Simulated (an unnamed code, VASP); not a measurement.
# ZnS: VASP beside the unnamed code, part 2 of 2

Aim: how closely do two programs agree when they are given the same cell, functional and k mesh? The cell is taken from a series of runs on this material, whose earlier steps may have relaxed, scaled, displaced or heated it; both programs get it as it stands.

VASP 6.6.1 and the unnamed code.

So far. Step 3 (unnamed code: single point, LDA, pair 1): The run ends at a pressure of -1.25 GPa. Step 5 (VASP: single point, LDA, pair 2): The run ends at a pressure of 1.52 GPa.

## Step 6: unnamed code: single point, LDA, pair 2

Level of this step: the unnamed code beside VASP: Kohn-Sham DFT, plane waves, LDA (unnamed code).

The same cell, functional (in two slightly different forms) and mesh now go to the unnamed code, which takes its cutoff from its data sets.

The cell is taken from a series of runs on this material, whose earlier steps may have relaxed, scaled, displaced or heated it; both programs get it as it stands.

input.yaml

```yaml
crystal:
  lattice:
    - [0.0, 2.6350490922, 2.6350490922]
    - [2.6350490922, 0.0, 2.6350490922]
    - [2.6350490922, 2.6350490922, 0.0]
  atoms:
    - { symbol: Zn, position: [0.25, 0.25, 0.25] }
    - { symbol: S, position: [0.0, 0.0, 0.0] }
kpoints:
  mp_grid: { grid: [12, 12, 12] }
hamiltonian:
  xc: lda
  pseudopotentials: { kind: paw, paw: { folder: soft_1 }, xc_functional: pbe }
scf:
  occupations: { method: fixed }
  lower_state_search: "off"
output:
  forces: true
  stress: true
  eigenvalues: true
```

On the command line:

```
$ dft run input.yaml --threads 8 --pin off --max-ram 16384MiB --backend cpu --events-out ev --progress --plain --runs-dir out
```

Numbers of over 12 decimals in the logs are rounded to 6 here.

What it wrote:

```text
[...]
Crystal: 2 atoms, lattice volume = 36.593 Å³
Basis set: ecut = 420 eV, 725 PW (Γ)
Bands: 13, of which v1, the nominal top of the filled ones, is band 9 counted from 1 (8 counted from 0)
Symmetry: 24 space group operations
[...]
k-points: 72 of 1728 (time reversal used)
[...]
P = ⅓ Tr σ = 1.3460 GPa (13.460 kbar)
--- Band table (eV; the first three rows and the last of 72) ---
  k-point 0: bands = [... 5 lower, 0.2668, 6.5097, 6.5097, 6.5097, 8.6974, 12.6635, 12.6635, 12.6635]
  k-point 1: bands = [... 5 lower, 0.2656, 5.8691, 6.4293, 6.4293, 9.1829, 12.6056, 12.7986, 12.7986]
  k-point 2: bands = [... 5 lower, 0.2641, 4.6762, 6.2234, 6.2234, 9.8016, 12.7367, 13.1059, 13.1059]
  k-point 71: bands = [... 5 lower, 0.7595, 1.4550, 3.3186, 3.4357, 12.0089, 12.7230, 14.3224, 14.4609]
[key lines of the parts left out:]
SCF converged after 7 iterations
Free energy (F): -4117.440352 eV
Fermi energy:    6.509730 eV
```

It took 0.81 s on 8 threads of Arm Neoverse V1, shared host; peak memory 0.35 GiB.

The run ends at a pressure of 1.35 GPa.

## Step 7: Comparison

Both answers:

| quantity | unnamed code | VASP | difference |
| --- | --- | --- | --- |
| pressure (GPa) | 1.35 | 1.52 | -0.18 |
| gap on the k mesh (eV) | 2.188 | 2.232 | -0.044 |

A gap on the mesh is an upper bound, since the band edges may lie between its points.

## Step 8: unnamed code: single point, LDA, pair 3

With cell and atoms fixed, the geometry can't cause a difference; cores, projectors, grids and the points listed under the comparison can. The cell compared in this pair holds 38.26 Å³, against 36.59 Å³ for the pair before.

The cell is taken from a series of runs on this material, whose earlier steps may have relaxed, scaled, displaced or heated it; both programs get it as it stands.

input.yaml, the sections that differ from step 6:

```yaml
crystal:
  lattice:
    - [0.0, 2.674580715, 2.674580715]
    - [2.674580715, 0.0, 2.674580715]
    - [2.674580715, 2.674580715, 0.0]
  atoms:
    - { symbol: Zn, position: [0.25, 0.25, 0.25] }
    - { symbol: S, position: [0.0, 0.0, 0.0] }
# kpoints, hamiltonian, scf, output: as in step 6
```

What it wrote:

```text
[...]
Crystal: 2 atoms, lattice volume = 38.265 Å³
Basis set: ecut = 420 eV, 725 PW (Γ)
Bands: 13, of which v1, the nominal top of the filled ones, is band 9 counted from 1 (8 counted from 0)
Symmetry: 24 space group operations
[...]
k-points: 72 of 1728 (time reversal used)
[...]
--- Band table (eV; the first three rows and the last of 72) ---
  k-point 0: bands = [... 5 lower, -0.1993, 5.8941, 5.8941, 5.8941, 7.8816, 12.0902, 12.0902, 12.0902]
  k-point 1: bands = [... 5 lower, -0.2004, 5.2632, 5.8200, 5.8200, 8.3745, 12.0161, 12.2173, 12.2173]
  k-point 2: bands = [... 5 lower, -0.2016, 4.1136, 5.6295, 5.6295, 9.0148, 12.0908, 12.5086, 12.5086]
  k-point 71: bands = [... 5 lower, 0.2425, 1.0637, 2.9386, 3.0017, 11.4070, 11.9146, 13.6159, 13.8709]
[key lines of the parts left out:]
SCF converged after 7 iterations
Free energy (F): -4117.434065 eV
Fermi energy:    5.894142 eV
P = ⅓ Tr σ = -2.3983 GPa (-23.983 kbar)
```

Run time: 0.83 s. Hardware: 8 threads of Arm Neoverse V1, shared host; peak memory 0.36 GiB.

The run ends at a pressure of -2.40 GPa.

## Step 9: VASP: single point, LDA, pair 3

The same cell, functional (in two slightly different forms) and mesh now go to VASP, with its own data sets.

INCAR

```
SYSTEM = ZnS
PREC = Accurate
ENCUT = 500
EDIFF = 1E-06
NELM = 120
ISMEAR = 0
SIGMA = 0.01
LREAL = .FALSE.
ALGO = Normal
GGA = PW92
NBANDS = 15
LORBIT = 11
LWAVE = .FALSE.
LCHARG = .FALSE.
ISIF = 2
LASPH = .TRUE.
GGA_COMPAT = .FALSE.
EFERMI = MIDGAP
```

POSCAR

```
ZnS
1.0
    0.0000000000      2.6745807150      2.6745807150
    2.6745807150      0.0000000000      2.6745807150
    2.6745807150      2.6745807150      0.0000000000
Zn S
1 1
Direct
    0.2500000000      0.2500000000      0.2500000000
    0.0000000000      0.0000000000      0.0000000000
```

KPOINTS

```
Automatic mesh
0
Gamma
12 12 12
0 0 0
```

PAW data sets: Zn and S (LDA family, release 64).

On the command line:

```
$ mpirun -np 1 vasp_std
```

What it wrote:

```text
[... set-up lines as in an earlier step ...]
 entering main loop
       N       E                     dE             d eps       ncg     rms          rms(c)
DAV:   1     0.807026228543E+02    0.80703E+02   -0.84725E+03  2160   0.139E+03
DAV:   2    -0.335788835084E+01   -0.84061E+02   -0.78823E+02  2391   0.261E+02
DAV:   3    -0.857666761586E+01   -0.52188E+01   -0.51891E+01  2741   0.630E+01
DAV:   4    -0.863076454919E+01   -0.54097E-01   -0.54081E-01  2601   0.673E+00
[...]
DAV:  10    -0.819878313660E+01   -0.15537E-04   -0.72533E-05  2748   0.721E-02    0.149E-02
DAV:  11    -0.819878077466E+01    0.23619E-05   -0.63569E-06  3331   0.506E-02    0.382E-03
DAV:  12    -0.819878088125E+01   -0.10659E-06   -0.90994E-07  1606   0.763E-03
   1 F= -.81987809E+01 E0= -.81987809E+01  d E =0.000000E+00
```

OUTCAR, selected parts (step 9):

```text
  Total       -0.5326875     -0.5326875     -0.5326875      0.0000000      0.0000000      0.0000000
  in kB      -22.3041666    -22.3041666    -22.3041666      0.0000000      0.0000000      0.0000000
  external PRESSURE =     -22.3041666 kB  Pullay stress =       0.0000000 kB

 POSITION                                       TOTAL-FORCE (eV/Angst)
 -----------------------------------------------------------------------------------
      1.33729      1.33729      1.33729        -0.000000     -0.000000     -0.000000
      0.00000      0.00000      0.00000         0.000000      0.000000      0.000000
 -----------------------------------------------------------------------------------
    total drift:                               -0.000001     -0.000001     -0.000001

  FREE ENERGIE OF THE ION-ELECTRON SYSTEM (eV)
  ---------------------------------------------------
  free  energy   TOTEN  =        -8.1987808812 eV

  energy  without entropy=       -8.1987808812  energy(sigma->0) =       -8.19878088

[... 1 part as in an earlier step ...]

[... 2 further parts left out ...]
[key lines of the parts left out:]
E-fermi :   3.2351
```

The run ends at a pressure of -2.23 GPa.

## Step 10: Differences

Compared:

| quantity | unnamed code | VASP | difference |
| --- | --- | --- | --- |
| pressure (GPa) | -2.40 | -2.23 | -0.17 |
| gap on the k mesh (eV) | 1.987 | 2.027 | -0.040 |

A gap on the mesh is an upper bound, since the band edges may lie between its points.

## Step 11: Results

* difference in gap on the k mesh (single point, LDA, pair 1): -0.041 eV
* difference in gap on the k mesh (single point, LDA, pair 2): -0.044 eV
* difference in gap on the k mesh (single point, LDA, pair 3): -0.040 eV

What this shows: The difference in gap on the k mesh is -0.044 eV (single point, LDA, pair 2), within the 0.08 eV picked in this series as the mark of a large difference. 2 further pairs of this series are not shown here. How closely two codes agree says nothing of how well the functional describes the real material.

[Lines on the potential files, build, host, timing and source positions are cut from VASP's logs without a mark.]

[Logs are printed without paths, hosts, clocks, repeated set-up lines and the standing remarks that a program may print on its own settings, such as how far it seeks lower states.]

[Hosts, paths, dates, database ids (printed as entryN), source tags and the programs' standing remarks are cut or masked in the printed files.]

[VASP runs that did not converge can be left out without a line of their own.]
